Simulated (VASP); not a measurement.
# YbBi2IO4 (P4/mmm) in VASP: single point with PBEsol+U

Aim: the single point of YbBi2IO4 with PBEsol+U.

All numbers are computed with VASP 6.6.1; they aren't measurements. Logs are shortened: lines on timing, memory, paths and dates and some standing lists are left out, and cuts for length are marked.

## 1. The cell of the first run

It takes space group P4/mmm (No. 123, tetragonal). The conventional cell has a = 3.875 Å, b = 3.875 Å, c = 9.548 Å, α = 90.00°, β = 90.00°, γ = 90.00°. Within 4.8 Å of I (site symmetry 4/mmm) lie 8 Bi at 3.59 Å and 4 I at 3.88 Å and 8 O at 3.96 Å and 2 Yb at 4.77 Å. Within 3.1 Å of Yb (site symmetry 4/mmm) lie 8 O at 2.34 Å. Within 3.0 Å of Bi (site symmetry 4mm) lie 4 O at 2.25 Å. O (site symmetry 2mm) has 2 Bi at 2.25 Å and 2 Yb at 2.34 Å and 5 O at 2.64 to 2.74 Å within 3.0 Å.

## 2. Single point, PBEsol+U, collinear spin, ferromagnetic start

Contents of INCAR:

```
SYSTEM = YbBi2IO4
  ALGO = Normal
  EDIFF = 1E-6
  ENCUT = 520
  GGA = PS
  ISIF = 2
  ISMEAR = -1
  ISPIN = 2
  LASPH = .TRUE.
  LCHARG = .FALSE.
  LDAU = .TRUE.
  LDAUJ = 0 0 0 0
  LDAUL = -1 3 -1 -1
  LDAUPRINT = 1
  LDAUTYPE = 2
  LDAUU = 0 3.8 0 0
  LMAXMIX = 6
  LORBIT = 11
  LREAL = .FALSE.
  LWAVE = .FALSE.
  MAGMOM = 0 1.4 0 0 0 0 0 0
  NBANDS = 56
  NELM = 150
  PREC = Accurate
  SIGMA = 0.02
```

Contents of KPOINTS:

```
k-points
0
G
  5 5 2
  0 0 0
```

Contents of POSCAR:

```
YbBi2IO4
1.0
    3.8750000000      0.0000000000      0.0000000000
    0.0000000000      3.8750000000      0.0000000000
    0.0000000000      0.0000000000      9.5480000000
I Yb Bi O
1 1 2 4
Direct
    0.0000000000      0.0000000000      0.5000000000
    0.0000000000      0.0000000000      0.0000000000
    0.5000000000      0.5000000000      0.7429000000
    0.5000000000      0.5000000000      0.2571000000
    0.5000000000      0.0000000000      0.8620000000
    0.0000000000      0.5000000000      0.8620000000
    0.5000000000      0.0000000000      0.1380000000
    0.0000000000      0.5000000000      0.1380000000
```

Potentials or basis: VASP PAW PBE potentials, release 64 (I, Yb, Bi_d, O).

Launch:

```console
$ cat potpaw_PBE.64/I/POTCAR potpaw_PBE.64/Yb/POTCAR potpaw_PBE.64/Bi_d/POTCAR potpaw_PBE.64/O/POTCAR > POTCAR
$ mpirun -np 1 vasp_std > vasp.out
```

OUTCAR:

```text
SYSTEM = YbBi2IO4
   EDIFF = 1E-6
   ENCUT = 520
   GGA = PS
   ISIF = 2
   ISMEAR = -1
   ISPIN = 2
   LASPH = .TRUE.
   LORBIT = 11
   LREAL = .FALSE.
   NELM = 150
   PREC = Accurate

 ion  position               nearest neighbor table
   1  0.000  0.000  0.500-   3 3.59   4 3.59   3 3.59   4 3.59   3 3.59   4 3.59   3 3.59   4 3.59

   2  0.000  0.000  0.000-   5 2.34   6 2.34   7 2.34   8 2.34   6 2.34   8 2.34   5 2.34   7 2.34
                             3 3.68   4 3.68   3 3.68   4 3.68   3 3.68   4 3.68   3 3.68   4 3.68
   3  0.500  0.500  0.743-   5 2.25   6 2.25   5 2.25   6 2.25   1 3.59   1 3.59   1 3.59   1 3.59
                             2 3.68   2 3.68   2 3.68   2 3.68
   4  0.500  0.500  0.257-   7 2.25   8 2.25   7 2.25   8 2.25   1 3.59   1 3.59   1 3.59   1 3.59
                             2 3.68   2 3.68   2 3.68   2 3.68
   5  0.500  0.000  0.862-   3 2.25   3 2.25   2 2.34   2 2.34
   6  0.000  0.500  0.862-   3 2.25   3 2.25   2 2.34   2 2.34
   7  0.500  0.000  0.138-   4 2.25   4 2.25   2 2.34   2 2.34
   8  0.000  0.500  0.138-   4 2.25   4 2.25   2 2.34   2 2.34

  LATTYP: Found a simple tetragonal cell.
 ALAT       =     3.8750000000
 C/A-ratio  =     2.4640000000

  Lattice vectors:

 A1 = (   3.8750000000,   0.0000000000,   0.0000000000)
 A2 = (   0.0000000000,   3.8750000000,   0.0000000000)
 A3 = (   0.0000000000,   0.0000000000,   9.5480000000)

Analysis of symmetry for initial positions (statically):
=====================================================================
 Subroutine PRICEL returns:
 Original cell was already a primitive cell.

 Routine SETGRP: Setting up the symmetry group for a
 simple tetragonal supercell.

 Subroutine GETGRP returns: Found 16 space group operations
 (whereof 16 operations were pure point group operations)
 out of a pool of 16 trial point group operations.

The static configuration has the point symmetry D_4h.

Analysis of symmetry for dynamics (positions and initial velocities):
=====================================================================
 Subroutine PRICEL returns:
 Original cell was already a primitive cell.

 Routine SETGRP: Setting up the symmetry group for a
 simple tetragonal supercell.

 Subroutine GETGRP returns: Found 16 space group operations
 (whereof 16 operations were pure point group operations)
 out of a pool of 16 trial point group operations.

The dynamic configuration has the point symmetry D_4h.

Analysis of structural, dynamic, and magnetic symmetry:
=====================================================================
 Subroutine PRICEL returns:
 Original cell was already a primitive cell.

 Routine SETGRP: Setting up the symmetry group for a
 simple tetragonal supercell.

 Subroutine GETGRP returns: Found 16 space group operations
 (whereof 16 operations were pure point group operations)
 out of a pool of 16 trial point group operations.

The overall configuration has the point symmetry D_4h.

 Subroutine INISYM returns: Found 16 space group operations
 (whereof 16 operations are pure point group operations),
 and found     1 'primitive' translations

----------------------------------------------------------------------------------------

                                     Primitive cell

  volume of cell :     143.3692

  direct lattice vectors                    reciprocal lattice vectors
     3.875000000  0.000000000  0.000000000     0.258064516  0.000000000  0.000000000
[... 120 lines left out ...]
 spin polarized calculation
  energy-cutoff  :      520.00
  volume of cell :      143.37
 maximum number of plane-waves:      3880
 NGX is ok and might be reduce to    30
   NGX = 15   NGY = 15   NGZ = 35

 number of electron      84.9999987 magnetization       0.2544279

atom =   2  type =  2  l = 3

 onsite density matrix

spin component  1

  1.0037  0.0000 -0.0011  0.0000 -0.0000  0.0000  0.0000
  0.0000  1.0015 -0.0000 -0.0000 -0.0000 -0.0000  0.0000
 -0.0011 -0.0000  1.0031 -0.0000  0.0000 -0.0000 -0.0000
  0.0000 -0.0000 -0.0000  1.0052 -0.0000 -0.0000 -0.0000
 -0.0000 -0.0000  0.0000 -0.0000  1.0031 -0.0000  0.0011
  0.0000 -0.0000 -0.0000 -0.0000 -0.0000  0.1211 -0.0000
  0.0000  0.0000 -0.0000 -0.0000  0.0011 -0.0000  1.0037

spin component  2

  1.0043 -0.0000 -0.0012 -0.0000  0.0000 -0.0000 -0.0000
 -0.0000  1.0020  0.0000  0.0000  0.0000 -0.0000  0.0000
 -0.0012  0.0000  1.0036  0.0000 -0.0000  0.0000 -0.0000
 -0.0000  0.0000  0.0000  1.0058  0.0000 -0.0000  0.0000
  0.0000  0.0000 -0.0000  0.0000  1.0036 -0.0000  0.0012
 -0.0000 -0.0000  0.0000 -0.0000 -0.0000  1.0266  0.0000
 -0.0000  0.0000 -0.0000  0.0000  0.0012  0.0000  1.0043

 occupancies and eigenvectors

  o =  0.1211  v =  0.0000  0.0000 -0.0000 -0.0000  0.0000 -1.0000 -0.0000  0.0000  0.0000  0.0000  0.0000  0.0000  0.0000  0.0000      0.0000  0.0000  0.0000  0.0000  0.0000  0.0000  0.0000  0.0000  0.0000  0.0000  0.0000  0.0000  0.0000  0.0000
  o =  1.0015  v =  0.0000 -1.0000  0.0000  0.0000 -0.0000 -0.0000 -0.0000  0.0000  0.0000  0.0000  0.0000  0.0000  0.0000  0.0000      0.0000  0.0000  0.0000  0.0000  0.0000  0.0000  0.0000  0.0000  0.0000  0.0000  0.0000  0.0000  0.0000  0.0000
  o =  1.0020  v =  0.0000  0.0000  0.0000  0.0000  0.0000  0.0000  0.0000 -0.0000 -1.0000 -0.0000  0.0000  0.0000  0.0000 -0.0000      0.0000  0.0000  0.0000  0.0000  0.0000  0.0000  0.0000  0.0000  0.0000  0.0000  0.0000  0.0000  0.0000  0.0000
  o =  1.0023  v =  0.0000 -0.0000 -0.0000  0.0000  0.8009  0.0000 -0.5988  0.0000  0.0000  0.0000  0.0000  0.0000  0.0000  0.0000      0.0000  0.0000  0.0000  0.0000  0.0000  0.0000  0.0000  0.0000  0.0000  0.0000  0.0000  0.0000  0.0000  0.0000
  o =  1.0023  v = -0.5988  0.0000 -0.8009  0.0000 -0.0000  0.0000  0.0000  0.0000  0.0000  0.0000  0.0000  0.0000  0.0000  0.0000      0.0000  0.0000  0.0000  0.0000  0.0000  0.0000  0.0000  0.0000  0.0000  0.0000  0.0000  0.0000  0.0000  0.0000
  o =  1.0027  v =  0.0000  0.0000  0.0000  0.0000  0.0000  0.0000  0.0000 -0.5918  0.0000 -0.8061 -0.0000 -0.0001 -0.0000  0.0001      0.0000  0.0000  0.0000  0.0000  0.0000  0.0000  0.0000  0.0000  0.0000  0.0000  0.0000  0.0000  0.0000  0.0000
  o =  1.0027  v =  0.0000  0.0000  0.0000  0.0000  0.0000  0.0000  0.0000  0.0001 -0.0000  0.0001 -0.0000 -0.8061 -0.0000  0.5918      0.0000  0.0000  0.0000  0.0000  0.0000  0.0000  0.0000  0.0000  0.0000  0.0000  0.0000  0.0000  0.0000  0.0000
  o =  1.0046  v =  0.0000  0.0000 -0.0000 -0.0000 -0.5988  0.0000 -0.8009  0.0000  0.0000  0.0000  0.0000  0.0000  0.0000  0.0000      0.0000  0.0000  0.0000  0.0000  0.0000  0.0000  0.0000  0.0000  0.0000  0.0000  0.0000  0.0000  0.0000  0.0000
  o =  1.0046  v = -0.8009  0.0000  0.5988 -0.0000  0.0000 -0.0000 -0.0000  0.0000  0.0000  0.0000  0.0000  0.0000  0.0000  0.0000      0.0000  0.0000  0.0000  0.0000  0.0000  0.0000  0.0000  0.0000  0.0000  0.0000  0.0000  0.0000  0.0000  0.0000
  o =  1.0052  v =  0.0000 -0.0000 -0.0000 -1.0000  0.0000  0.0000  0.0000  0.0000  0.0000  0.0000  0.0000  0.0000  0.0000  0.0000      0.0000  0.0000  0.0000  0.0000  0.0000  0.0000  0.0000  0.0000  0.0000  0.0000  0.0000  0.0000  0.0000  0.0000
  o =  1.0052  v =  0.0000  0.0000  0.0000  0.0000  0.0000  0.0000  0.0000 -0.0000 -0.0000  0.0000 -0.0000  0.5918  0.0000  0.8061      0.0000  0.0000  0.0000  0.0000  0.0000  0.0000  0.0000  0.0000  0.0000  0.0000  0.0000  0.0000  0.0000  0.0000
  o =  1.0052  v =  0.0000  0.0000  0.0000  0.0000  0.0000  0.0000  0.0000  0.8061  0.0000 -0.5918 -0.0000  0.0000  0.0000  0.0000      0.0000  0.0000  0.0000  0.0000  0.0000  0.0000  0.0000  0.0000  0.0000  0.0000  0.0000  0.0000  0.0000  0.0000
  o =  1.0058  v =  0.0000  0.0000  0.0000  0.0000  0.0000  0.0000  0.0000  0.0000 -0.0000 -0.0000 -1.0000 -0.0000  0.0000 -0.0000      0.0000  0.0000  0.0000  0.0000  0.0000  0.0000  0.0000  0.0000  0.0000  0.0000  0.0000  0.0000  0.0000  0.0000
  o =  1.0266  v =  0.0000  0.0000  0.0000  0.0000  0.0000  0.0000  0.0000 -0.0000  0.0000  0.0000  0.0000 -0.0000  1.0000 -0.0000      0.0000  0.0000  0.0000  0.0000  0.0000  0.0000  0.0000  0.0000  0.0000  0.0000  0.0000  0.0000  0.0000  0.0000

 number of electron      84.9999987 magnetization      -1.0004075

 Free energy of the ion-electron system (eV)
  ---------------------------------------------------
  ext. energy  EPLUGINS =         0.00000000
  ---------------------------------------------------
  free energy    TOTEN  =       -49.15305436 eV

  energy without entropy =      -49.15305436  energy(sigma->0) =      -49.15305436

 E-fermi :   5.2401     XC(G=0): -10.7181

 val. band max:        4.8241006103   @ k =   0.2000   0.2000   0.5000
 cond. band min:       5.6646035137   @ k =   0.4000   0.0000   0.5000
 fundamental gap:      0.8405029034
 Fermi energy:         5.2401224153

 spin component 1

 k-point     1 :       0.0000    0.0000    0.0000
  band No.  band energies     occupation
      1     -46.1332      1.00000
      2     -18.4041      1.00000
      3     -18.1332      1.00000
      4     -18.1332      1.00000
      5     -17.4146      1.00000
      6     -17.4096      1.00000
[... 673 lines left out ...]
     53      13.6018      0.00000
     54      13.7872      0.00000
 Fermi energy:         5.2401224153

 spin component 2

 k-point     1 :       0.0000    0.0000    0.0000
  band No.  band energies     occupation
      1     -46.5246      1.00000
      2     -18.6508      1.00000
      3     -18.3958      1.00000
      4     -18.3958      1.00000
      5     -17.4159      1.00000
      6     -17.4114      1.00000
[... 673 lines left out ...]
     53      13.4890      0.00000
     54      13.6560      0.00000
 [bands above 54 left out]

------------------------ aborting loop because EDIFF is reached ----------------------------------------

  FORCE on cell =-STRESS in cart. coord.  units (eV):
  Direction    XX          YY          ZZ          XY          YZ          ZX
  --------------------------------------------------------------------------------------
  -------------------------------------------------------------------------------------
  Total       -1.1136457     -1.1136457     -0.8506114      0.0000000      0.0000000     -0.0000000
  in kB      -12.4451981    -12.4451981     -9.5057408      0.0000000      0.0000000     -0.0000000
  external PRESSURE =     -11.4653790 kB  Pullay stress =       0.0000000 kB

 VOLUME and BASIS-vectors are now :
 -----------------------------------------------------------------------------
  energy-cutoff  :      520.00
  volume of cell :      143.37
      direct lattice vectors                 reciprocal lattice vectors
     3.875000000  0.000000000  0.000000000     0.258064516  0.000000000  0.000000000
     0.000000000  3.875000000  0.000000000     0.000000000  0.258064516  0.000000000
     0.000000000  0.000000000  9.548000000     0.000000000  0.000000000  0.104733976

 POSITION                                       TOTAL-FORCE (eV/Angst)
 -----------------------------------------------------------------------------------
      0.00000      0.00000      4.77400         0.000000     -0.000000      0.000000
      0.00000      0.00000      0.00000         0.000000     -0.000000      0.000000
      1.93750      1.93750      7.09321         0.000000      0.000000      0.328944
      1.93750      1.93750      2.45479         0.000000      0.000000     -0.328944
      1.93750      0.00000      8.23038         0.000000     -0.000000     -0.276714
      0.00000      1.93750      8.23038        -0.000000     -0.000000     -0.276714
      1.93750      0.00000      1.31762        -0.000000     -0.000000      0.276714
      0.00000      1.93750      1.31762         0.000000      0.000000      0.276714
 -----------------------------------------------------------------------------------
    total drift:                                0.000000      0.000000      0.000000

  FREE ENERGIE OF THE ION-ELECTRON SYSTEM (eV)
  ---------------------------------------------------
  free  energy   TOTEN  =       -49.1530543639 eV

  energy  without entropy=      -49.1530543638  energy(sigma->0) =      -49.15305436

 total charge

# of ion       s       p       d       f       tot
--------------------------------------------------
    1        1.507   2.788   0.014   0.000   4.310
    2        2.141   6.099   0.545  13.175  21.961
    3        1.590   0.969  10.030   0.000  12.589
    4        1.590   0.969  10.030   0.000  12.589
    5        1.566   3.427   0.000   0.000   4.993
    6        1.566   3.427   0.000   0.000   4.993
    7        1.566   3.427   0.000   0.000   4.993
    8        1.566   3.427   0.000   0.000   4.993
--------------------------------------------------
tot         13.090  24.535  20.619  13.175  71.420

 magnetization (x)

# of ion       s       p       d       f       tot
--------------------------------------------------
    1       -0.000  -0.002   0.000   0.000  -0.002
    2       -0.001   0.009  -0.002  -0.908  -0.902
    3       -0.000   0.001  -0.000   0.000   0.001
    4       -0.000   0.001  -0.000   0.000   0.001
    5       -0.001  -0.018   0.000   0.000  -0.019
    6       -0.001  -0.018   0.000   0.000  -0.019
    7       -0.001  -0.018   0.000   0.000  -0.019
    8       -0.001  -0.018   0.000   0.000  -0.019
--------------------------------------------------
tot         -0.004  -0.065  -0.002  -0.908  -0.979
```

Run time: 35 min. Hardware: 1 thread of Intel Xeon Platinum 8375C at 2.90GHz (Ice Lake), shared host; peak memory 0.38 GiB.

What came out:

| Quantity | Value |
| --- | --- |
| Free energy | -49.1531 eV |
| Pressure | -1.1 GPa |
| Largest force | 0.329 eV/Å |
| Band gap on the k mesh | 0.84 eV (least direct gap 0.87 eV) |
| Net moment | -1.00 μB per cell |
| Site moments | I -0.00; Yb -0.90; Bi +0.00; O -0.02 μB |
| Valence electrons inside the program's atomic spheres | I 4.31; Yb 21.96; Bi 12.59; O 4.99 |

Forces in eV/Å, atoms in the order of the input:
```
I    0.000  0.000  0.000
Yb   0.000  0.000  0.000
Bi   0.000  0.000  0.329
Bi   0.000  0.000 -0.329
O    0.000  0.000 -0.277
O    0.000  0.000 -0.277
O    0.000  0.000  0.277
O    0.000  0.000  0.277
```

Stress tensor (GPa, compression positive):
```
-1.24  0.00  0.00
 0.00 -1.24  0.00
 0.00  0.00 -0.95
```

Eigenvalues of the final occupation matrices:
| site | spin | trace | eigenvalues |
| --- | --- | --- | --- |
| site 2 f | 1 | 6.14 | 0.12 1.00 1.00 1.00 1.00 1.00 1.01 |
| site 2 f | 2 | 7.05 | 1.00 1.00 1.00 1.01 1.01 1.01 1.03 |

Caveat: the PAW data sets were made with another functional, which shifts forces and pressure a little; spin-orbit coupling is left out, which moves the levels of the heavy elements.
